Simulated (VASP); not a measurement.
# VClO (Pmmn) in VASP: notebook

VClO is run at these levels: r2SCAN, r2SCAN+U; tasks: single point.

All numbers are computed with VASP 6.6.1; they aren't measurements. Logs are shortened: lines on timing, memory, paths and dates and some standing lists are left out, and cuts for length are marked.

**1. The cell of the first run**

Symmetry: Pmmn, No. 59, orthorhombic system. Conventional cell: a = 3.300 Å, b = 3.780 Å, c = 7.910 Å, α = 90.00°, β = 90.00°, γ = 90.00°. Within 2.6 Å of V (site symmetry mm2) lie 4 O at 1.97 to 2.08 Å and 2 Cl at 2.36 Å. Cl (site symmetry mm2) has 2 V at 2.36 Å and 1 O at 2.96 Å within 3.1 Å. Within 2.7 Å of O (site symmetry mm2) lie 4 V at 1.97 to 2.08 Å and 4 O at 2.61 Å.

**2. Single point, r2SCAN**

Contents of POSCAR:

```
VClO
1.0
    3.3000000000      0.0000000000      0.0000000000
    0.0000000000      3.7800000000      0.0000000000
    0.0000000000      0.0000000000      7.9100000000
V Cl O
2 2 2
Direct
    0.0000000000      0.5000000000      0.1148000000
    0.5000000000      0.0000000000      0.8852000000
    0.5000000000      0.5000000000      0.3279000000
    0.0000000000      0.0000000000      0.6721000000
    0.5000000000      0.5000000000      0.9542000000
    0.0000000000      0.0000000000      0.0458000000
```

Contents of INCAR.step1:

```
SYSTEM = VClO
  ALGO = Normal
  EDIFF = 1E-4
  ENCUT = 520
  GGA = PE
  ISMEAR = -1
  LASPH = .True.
  LCHARG = .False.
  LREAL = .False.
  LWAVE = .True.
  NBANDS = 35
  NELM = 100
  PREC = Accurate
  SIGMA = 0.05
```

Contents of INCAR.step2:

```
SYSTEM = VClO
  ALGO = Normal
  EDIFF = 1E-6
  ENCUT = 520
  ISIF = 2
  ISMEAR = -1
  ISTART = 1
  LASPH = .True.
  LCHARG = .False.
  LMIXTAU = .True.
  LREAL = .False.
  LWAVE = .False.
  METAGGA = R2SCAN
  NBANDS = 35
  NELM = 100
  PREC = Accurate
  SIGMA = 0.05
```

Contents of KPOINTS:

```
k-points
0
Gamma
  7 7 3
  0 0 0
```

Potentials or basis: VASP PAW PBE potentials, release 64 (V_sv, Cl, O).

Launch:

```console
$ cat potpaw_PBE.64/V_sv/POTCAR potpaw_PBE.64/Cl/POTCAR potpaw_PBE.64/O/POTCAR > POTCAR
$ cp INCAR.step1 INCAR
$ mpirun -np 1 vasp_std > vasp.out
$ cp INCAR.step2 INCAR
$ mpirun -np 1 vasp_std > vasp.out
```

OUTCAR:

```text
SYSTEM = VClO
   EDIFF = 1E-6
   ENCUT = 520
   ISIF = 2
   ISMEAR = -1
   ISTART = 1
   LASPH = .True.
   LREAL = .False.
   METAGGA = R2SCAN
   NELM = 100
   PREC = Accurate

 ion  position               nearest neighbor table
   1  0.000  0.500  0.115-   6 1.97   6 1.97   5 2.08   5 2.08   3 2.36   3 2.36
   2  0.500  0.000  0.885-   5 1.97   5 1.97   6 2.08   6 2.08   4 2.36   4 2.36
   3  0.500  0.500  0.328-   1 2.36   1 2.36
   4  0.000  0.000  0.672-   2 2.36   2 2.36
   5  0.500  0.500  0.954-   2 1.97   2 1.97   1 2.08   1 2.08
   6  0.000  0.000  0.046-   1 1.97   1 1.97   2 2.08   2 2.08

  LATTYP: Found a simple orthorhombic cell.
 ALAT       =     3.3000000000
 B/A-ratio  =     1.1454545455
 C/A-ratio  =     2.3969696970

  Lattice vectors:

 A1 = (   3.3000000000,   0.0000000000,   0.0000000000)
 A2 = (   0.0000000000,   3.7800000000,   0.0000000000)
 A3 = (   0.0000000000,   0.0000000000,   7.9100000000)

Analysis of symmetry for initial positions (statically):
=====================================================================
 Subroutine PRICEL returns:
 Original cell was already a primitive cell.

 Routine SETGRP: Setting up the symmetry group for a
 simple orthorhombic supercell.

 Subroutine GETGRP returns: Found  8 space group operations
 (whereof  4 operations were pure point group operations)
 out of a pool of  8 trial point group operations.

The static configuration has the point symmetry C_2v.
 The point group associated with its full space group is D_2h.

Analysis of symmetry for dynamics (positions and initial velocities):
=====================================================================
 Subroutine PRICEL returns:
 Original cell was already a primitive cell.

 Routine SETGRP: Setting up the symmetry group for a
 simple orthorhombic supercell.

 Subroutine GETGRP returns: Found  8 space group operations
 (whereof  4 operations were pure point group operations)
 out of a pool of  8 trial point group operations.

The dynamic configuration has the point symmetry C_2v.
 The point group associated with its full space group is D_2h.

 Subroutine INISYM returns: Found  8 space group operations
 (whereof  4 operations are pure point group operations),
 and found     1 'primitive' translations

----------------------------------------------------------------------------------------

                                     Primitive cell

  volume of cell :      98.6693

  direct lattice vectors                    reciprocal lattice vectors
     3.300000000  0.000000000  0.000000000     0.303030303  0.000000000  0.000000000
     0.000000000  3.780000000  0.000000000     0.000000000  0.264550265  0.000000000
     0.000000000  0.000000000  7.910000000     0.000000000  0.000000000  0.126422250

  length of vectors
     3.300000000  3.780000000  7.910000000     0.303030303  0.264550265  0.126422250

  position of ions in fractional coordinates (direct lattice)
     0.000000000  0.500000000  0.114800000
     0.500000000  0.000000000  0.885200000
     0.500000000  0.500000000  0.327900000
     0.000000000  0.000000000  0.672100000
     0.500000000  0.500000000  0.954200000
     0.000000000  0.000000000  0.045800000

  ion indices of the primitive-cell ions
   primitive index   ion index
                 1           1
                 2           2
                 3           3
                 4           4
                 5           5
                 6           6

----------------------------------------------------------------------------------------

 KPOINTS: k-points

Automatic generation of k-mesh.
 Grid dimensions read from file:
 generate k-points for:    7    7    3

 Generating k-lattice:

  Cartesian coordinates                     Fractional coordinates (reciprocal lattice)
     0.043290043  0.000000000  0.000000000     0.142857143  0.000000000  0.000000000
     0.000000000  0.037792895  0.000000000     0.000000000  0.142857143  0.000000000
     0.000000000  0.000000000  0.042140750     0.000000000  0.000000000  0.333333333

  Length of vectors
     0.043290043  0.037792895  0.042140750

  Shift w.r.t. Gamma in fractional coordinates (k-lattice)
     0.000000000  0.000000000  0.000000000

 Subroutine IBZKPT returns following result:
 ===========================================

 Found     32 irreducible k-points:

 Following reciprocal coordinates:
            Coordinates               Weight
  0.000000  0.000000  0.000000      1.000000
  0.142857  0.000000  0.000000      2.000000
  0.285714  0.000000  0.000000      2.000000
  0.428571  0.000000  0.000000      2.000000
  0.000000  0.142857  0.000000      2.000000
  0.142857  0.142857  0.000000      4.000000
[... 16 lines left out ...]
  0.285714  0.142857  0.333333      8.000000
  0.428571  0.142857  0.333333      8.000000
 [... further k-points ...]
   k-points           NKPTS =     32   k-points in BZ     NKDIM =     32   number of bands    NBANDS=     35
   number of dos      NEDOS =    301   number of ions     NIONS =      6
   total plane-waves  NPLWV =  47040
   dimension x,y,z NGX =    28 NGY =   28 NGZ =   60
   dimension x,y,z NGXF=    56 NGYF=   56 NGZF=  120
   ions per type =               2   2   2
   NGX,Y,Z   is equivalent  to a cutoff of  14.11, 12.31, 12.61 a.u.
   NGXF,Y,Z  is equivalent  to a cutoff of  28.21, 24.63, 25.22 a.u.
 SYSTEM =  VClO
   PREC   = accura    normal or accurate (medium, high low for compatibility)
   ISTART =      1    job   : 0-new  1-cont  2-samecut
   ICHARG =      0    charge: 1-file 2-atom 10-const
   ISPIN  =      1    spin polarized calculation?
   LNONCOLLINEAR =      F non collinear calculations
   LSORBIT =      F    spin-orbit coupling
   LASPH  =      T    aspherical Exc in radial PAW
   ENCUT  =  520.0 eV  38.22 Ry    6.18 a.u.   6.14  7.03 14.71*2*pi/ulx,y,z
   NELM   =    100;   NELMIN=  2; NELMDL=  0     # of ELM steps
   EDIFF  = 0.1E-05   stopping-criterion for ELM
   LREAL  =      F    real-space projection
   EDIFFG = 0.1E-04   stopping-criterion for IOM
   NSW    =      0    number of steps for IOM
   IBRION =     -1    ionic relax: 0-MD 1-quasi-New 2-CG
   NFREE  =      0    steps in history (QN), initial steepest desc. (CG)
   ISIF   =      2    stress and relaxation
   ISYM   =      2    0-nonsym 1-usesym 2-fastsym
   POTIM  = 0.5000    time-step for ionic-motion
   TEBEG  =    0.0;   TEEND  =   0.0 temperature during run
   PSTRESS=    0.0 pullay stress
   NELECT =      52.0000    total number of electrons
   NUPDOWN=      -1.0000    fix difference up-down
   EMIN   =  10.00;   EMAX   =-10.00  energy-range for DOS
   EFERMI =   0.00;   METHOD = LEGACY
   ISMEAR =    -1;   SIGMA  =   0.05  broadening in eV -4-tet -1-fermi 0-gaus
   EFERMI_NEDOS =   21; number of points for ismear=-14 and -15
   IALGO  =     38    algorithm
   IMIX   =      4    mixing-type and parameters
     AMIX     =   0.40;   BMIX     =  1.00
     AMIX_MAG =   1.60;   BMIX_MAG =  1.00
  volume/ion in A,a.u.               =      16.44       110.98
  Fermi-wavevector in a.u.,A,eV,Ry     =   1.322356  2.498891 23.791509  1.748627
  Thomas-Fermi vector in A             =   2.452043
   LORBIT       =      0    0 simple, 1 ext, 2 COOP (PROOUT), +10 PAW based schemes
   METAGGA = R2SCAN    functional components
   LHFCALC =     F    Hartree Fock is set to
   AEXX    =    0.0000 exact exchange contribution
   IVDW    =     0    specifies the selected vdW correction
   LEPSILON=     F    determine dielectric tensor
   LRPA    =     F    only Hartree local field effects (RPA)
 non-spin polarized calculation
  energy-cutoff  :      520.00
  volume of cell :       98.67
 maximum number of plane-waves:      2681
 NGX is ok and might be reduce to    28
   NGX = 13   NGY = 15   NGZ = 29

 number of electron      51.9999992 magnetization

 Free energy of the ion-electron system (eV)
  ---------------------------------------------------
  ext. energy  EPLUGINS =         0.00000000
  ---------------------------------------------------
  free energy    TOTEN  =       -63.21778318 eV

  energy without entropy =      -63.12385349  energy(sigma->0) =      -63.17081833

 E-fermi :   4.8926     XC(G=0): -10.3480

 val. band max:        4.8908584375   @ k =   0.2857   0.2857   0.0000
 cond. band min:       4.8985569123   @ k =   0.4286   0.1429   0.0000
 fundamental gap:      0.0076984748
 Fermi energy:         4.8926250380

 k-point     1 :       0.0000    0.0000    0.0000
  band No.  band energies     occupation
      1     -63.2325      2.00000
      2     -63.2086      2.00000
      3     -36.1286      2.00000
      4     -36.0443      2.00000
      5     -35.9306      2.00000
      6     -35.8882      2.00000
[... 27 lines left out ...]
     34       7.3052      0.00000
     35       9.1677      0.00000

 k-point     2 :       0.1429    0.0000    0.0000
  band No.  band energies     occupation
      1     -63.2304      2.00000
      2     -63.2088      2.00000
      3     -36.1235      2.00000
      4     -36.0475      2.00000
      5     -35.9461      2.00000
      6     -35.9119      2.00000
[... 27 lines left out ...]
     34       7.2943      0.00000
     35       9.6550      0.00000

 k-point     3 :       0.2857    0.0000    0.0000
  band No.  band energies     occupation
      1     -63.2250      2.00000
      2     -63.2100      2.00000
      3     -36.1096      2.00000
      4     -36.0570      2.00000
      5     -35.9785      2.00000
      6     -35.9554      2.00000
[... 27 lines left out ...]
     34       7.3399      0.00000
     35      10.7823      0.00000
[... 723 lines left out ...]
 k-point    23 :       0.2857    0.1429    0.3333
  band No.  band energies     occupation
      1     -63.2240      2.00000
      2     -63.2106      2.00000
      3     -36.1188      2.00000
      4     -36.0753      2.00000
      5     -35.9723      2.00000
      6     -35.9456      2.00000
[... 27 lines left out ...]
     34       7.4614      0.00000
     35      11.4557      0.00000

 k-point    24 :       0.4286    0.1429    0.3333
  band No.  band energies     occupation
      1     -63.2180      2.00000
      2     -63.2132      2.00000
      3     -36.1051      2.00000
      4     -36.0902      2.00000
      5     -35.9901      2.00000
      6     -35.9798      2.00000
[... 27 lines left out ...]
     34       7.5141      0.00000
     35      11.9926      0.00000

 [... further k-points ...]

------------------------ aborting loop because EDIFF is reached ----------------------------------------

  FORCE on cell =-STRESS in cart. coord.  units (eV):
  Direction    XX          YY          ZZ          XY          YZ          ZX
  --------------------------------------------------------------------------------------
  -------------------------------------------------------------------------------------
  Total       -3.3691407     -3.2751047     -0.7144117      0.0000000      0.0000000      0.0000000
  in kB      -54.7075809    -53.1806392    -11.6005054      0.0000000      0.0000000      0.0000000
  external PRESSURE =     -39.8295752 kB  Pullay stress =       0.0000000 kB

 VOLUME and BASIS-vectors are now :
 -----------------------------------------------------------------------------
  energy-cutoff  :      520.00
  volume of cell :       98.67
      direct lattice vectors                 reciprocal lattice vectors
     3.300000000  0.000000000  0.000000000     0.303030303  0.000000000  0.000000000
     0.000000000  3.780000000  0.000000000     0.000000000  0.264550265  0.000000000
     0.000000000  0.000000000  7.910000000     0.000000000  0.000000000  0.126422250

 POSITION                                       TOTAL-FORCE (eV/Angst)
 -----------------------------------------------------------------------------------
      0.00000      1.89000      0.90807         0.000000      0.000000     -0.195002
      1.65000      0.00000      7.00193         0.000000      0.000000      0.195002
      1.65000      1.89000      2.59369         0.000000      0.000000     -0.240502
      0.00000      0.00000      5.31631         0.000000      0.000000      0.240502
      1.65000      1.89000      7.54772         0.000000      0.000000     -0.860517
      0.00000      0.00000      0.36228         0.000000      0.000000      0.860517
 -----------------------------------------------------------------------------------
    total drift:                                0.000000      0.000000      0.000000

  FREE ENERGIE OF THE ION-ELECTRON SYSTEM (eV)
  ---------------------------------------------------
  free  energy   TOTEN  =       -63.2177831775 eV

  energy  without entropy=      -63.1238534899  energy(sigma->0) =      -63.17081833
```

Wall time 4.2 min (1 thread of Intel Xeon Platinum 8488C (Sapphire Rapids), shared host); peak memory 0.27 GiB.

Results:

| Quantity | Value |
| --- | --- |
| Free energy | -63.2178 eV |
| Pressure | -4.0 GPa |
| Largest force | 0.861 eV/Å |
| Band gap on the k mesh | zero (bands 26 and 27 overlap by 0.40 eV) |

Forces on the atoms (eV/Å):
```
V    0.000  0.000 -0.195
V    0.000  0.000  0.195
Cl   0.000  0.000 -0.241
Cl   0.000  0.000  0.241
O    0.000  0.000 -0.861
O    0.000  0.000  0.861
```

Levels at points of the mesh, in eV from the Fermi level:
```csv
k point,band 22,band 23,band 24,band 25,band 26,band 27,band 28,band 29,band 30,band 31
"(0.00, 0.00, 0.00)",-3.95,-3.92,-3.54,-0.83,-0.41,-0.34,0.07,1.00,1.35,1.74
```

Caveat: the cell stands under tension; the PAW data sets were made with another functional, which shifts forces and pressure a little; the run has no spin polarisation; semilocal functionals often make such compounds metallic where correlation or magnetic order opens a gap, which also shifts bond lengths. With open d or f shells a metallic result of r2SCAN can be an artefact of self-interaction; +U or a hybrid may open a gap.

**3. Single point, r2SCAN+U**

POSCAR is that of step 2.

Contents of INCAR.step1:

```
SYSTEM = VClO
PREC = Accurate ; ENCUT = 520
ISMEAR = -1 ; SIGMA = 0.05
LREAL = .FALSE. ; LASPH = .TRUE.
NELM = 150 ; LMAXMIX = 4
LDAU = .TRUE. ; LDAUTYPE = 2
LDAUL = 2 -1 -1 ; LDAUU = 1 0 0
LDAUJ = 0 0 0 ; NBANDS = 35
GGA = PE ; ALGO = Normal
EDIFF = 1E-4 ; LWAVE = .TRUE.
LCHARG = .FALSE.
```

Contents of INCAR.step2:

```
SYSTEM = VClO
PREC = Accurate ; ENCUT = 520
EDIFF = 1E-7 ; ISMEAR = -1
SIGMA = 0.05 ; LREAL = .FALSE.
LASPH = .TRUE. ; NELM = 150
ALGO = Normal ; ISIF = 2
LWAVE = .FALSE. ; LCHARG = .FALSE.
LMAXMIX = 4 ; LDAU = .TRUE.
LDAUTYPE = 2 ; LDAUL = 2 -1 -1
LDAUU = 1 0 0 ; LDAUJ = 0 0 0
LDAUPRINT = 1 ; METAGGA = R2SCAN
LMIXTAU = .TRUE. ; NBANDS = 35
ISTART = 1
```

Contents of KPOINTS:

```
Automatic mesh
0
G
  7 7 3
  0 0 0
```

Potentials or basis: VASP PAW PBE potentials, release 64 (V_sv, Cl, O).

Launch:

```console
$ cat potpaw_PBE.64/V_sv/POTCAR potpaw_PBE.64/Cl/POTCAR potpaw_PBE.64/O/POTCAR > POTCAR
$ cp INCAR.step1 INCAR
$ mpirun -np 1 vasp_std > vasp.out
$ cp INCAR.step2 INCAR
$ mpirun -np 1 vasp_std > vasp.out
```

Run time: 5 min. Hardware: 1 thread of Intel Xeon Platinum 8488C (Sapphire Rapids), shared host; peak memory 0.27 GiB.

Results (log left out):

```
Free energy            : -61.3008 eV
Pressure               : -2.2 GPa
Largest force          : 1.073 eV/Å
Band gap on the k mesh : zero (bands 26 and 27 overlap by 0.46 eV)
```

Forces in eV/Å, atoms in the order of the input:
```
V    0.000  0.000 -0.386
V    0.000  0.000  0.386
Cl   0.000  0.000 -0.083
Cl   0.000  0.000  0.083
O    0.000  0.000 -1.073
O    0.000  0.000  1.073
```

Stress tensor (GPa, compression positive):
```
-1.28  0.00  0.00
 0.00 -5.08  0.00
 0.00  0.00 -0.10
```

Levels at points of the mesh, in eV from the Fermi level:
```
           k point  band 24  band 25  band 26  band 27  band 28  band 29
(0.00, 0.00, 0.00)    -3.47    -0.85    -0.59    -0.40     0.04     1.26
```

Eigenvalues of the final occupation matrices:
```
    site  spin  trace               eigenvalues
site 1 d     1   1.46  0.13 0.19 0.22 0.37 0.56
site 1 d     2   1.46  0.13 0.19 0.22 0.37 0.56
site 2 d     1   1.46  0.13 0.19 0.22 0.37 0.56
site 2 d     2   1.46  0.13 0.19 0.22 0.37 0.56
```

Caveat: the PAW data sets were made with another functional, which shifts forces and pressure a little; the run has no spin polarisation; U without spin polarisation on a metal has little footing.
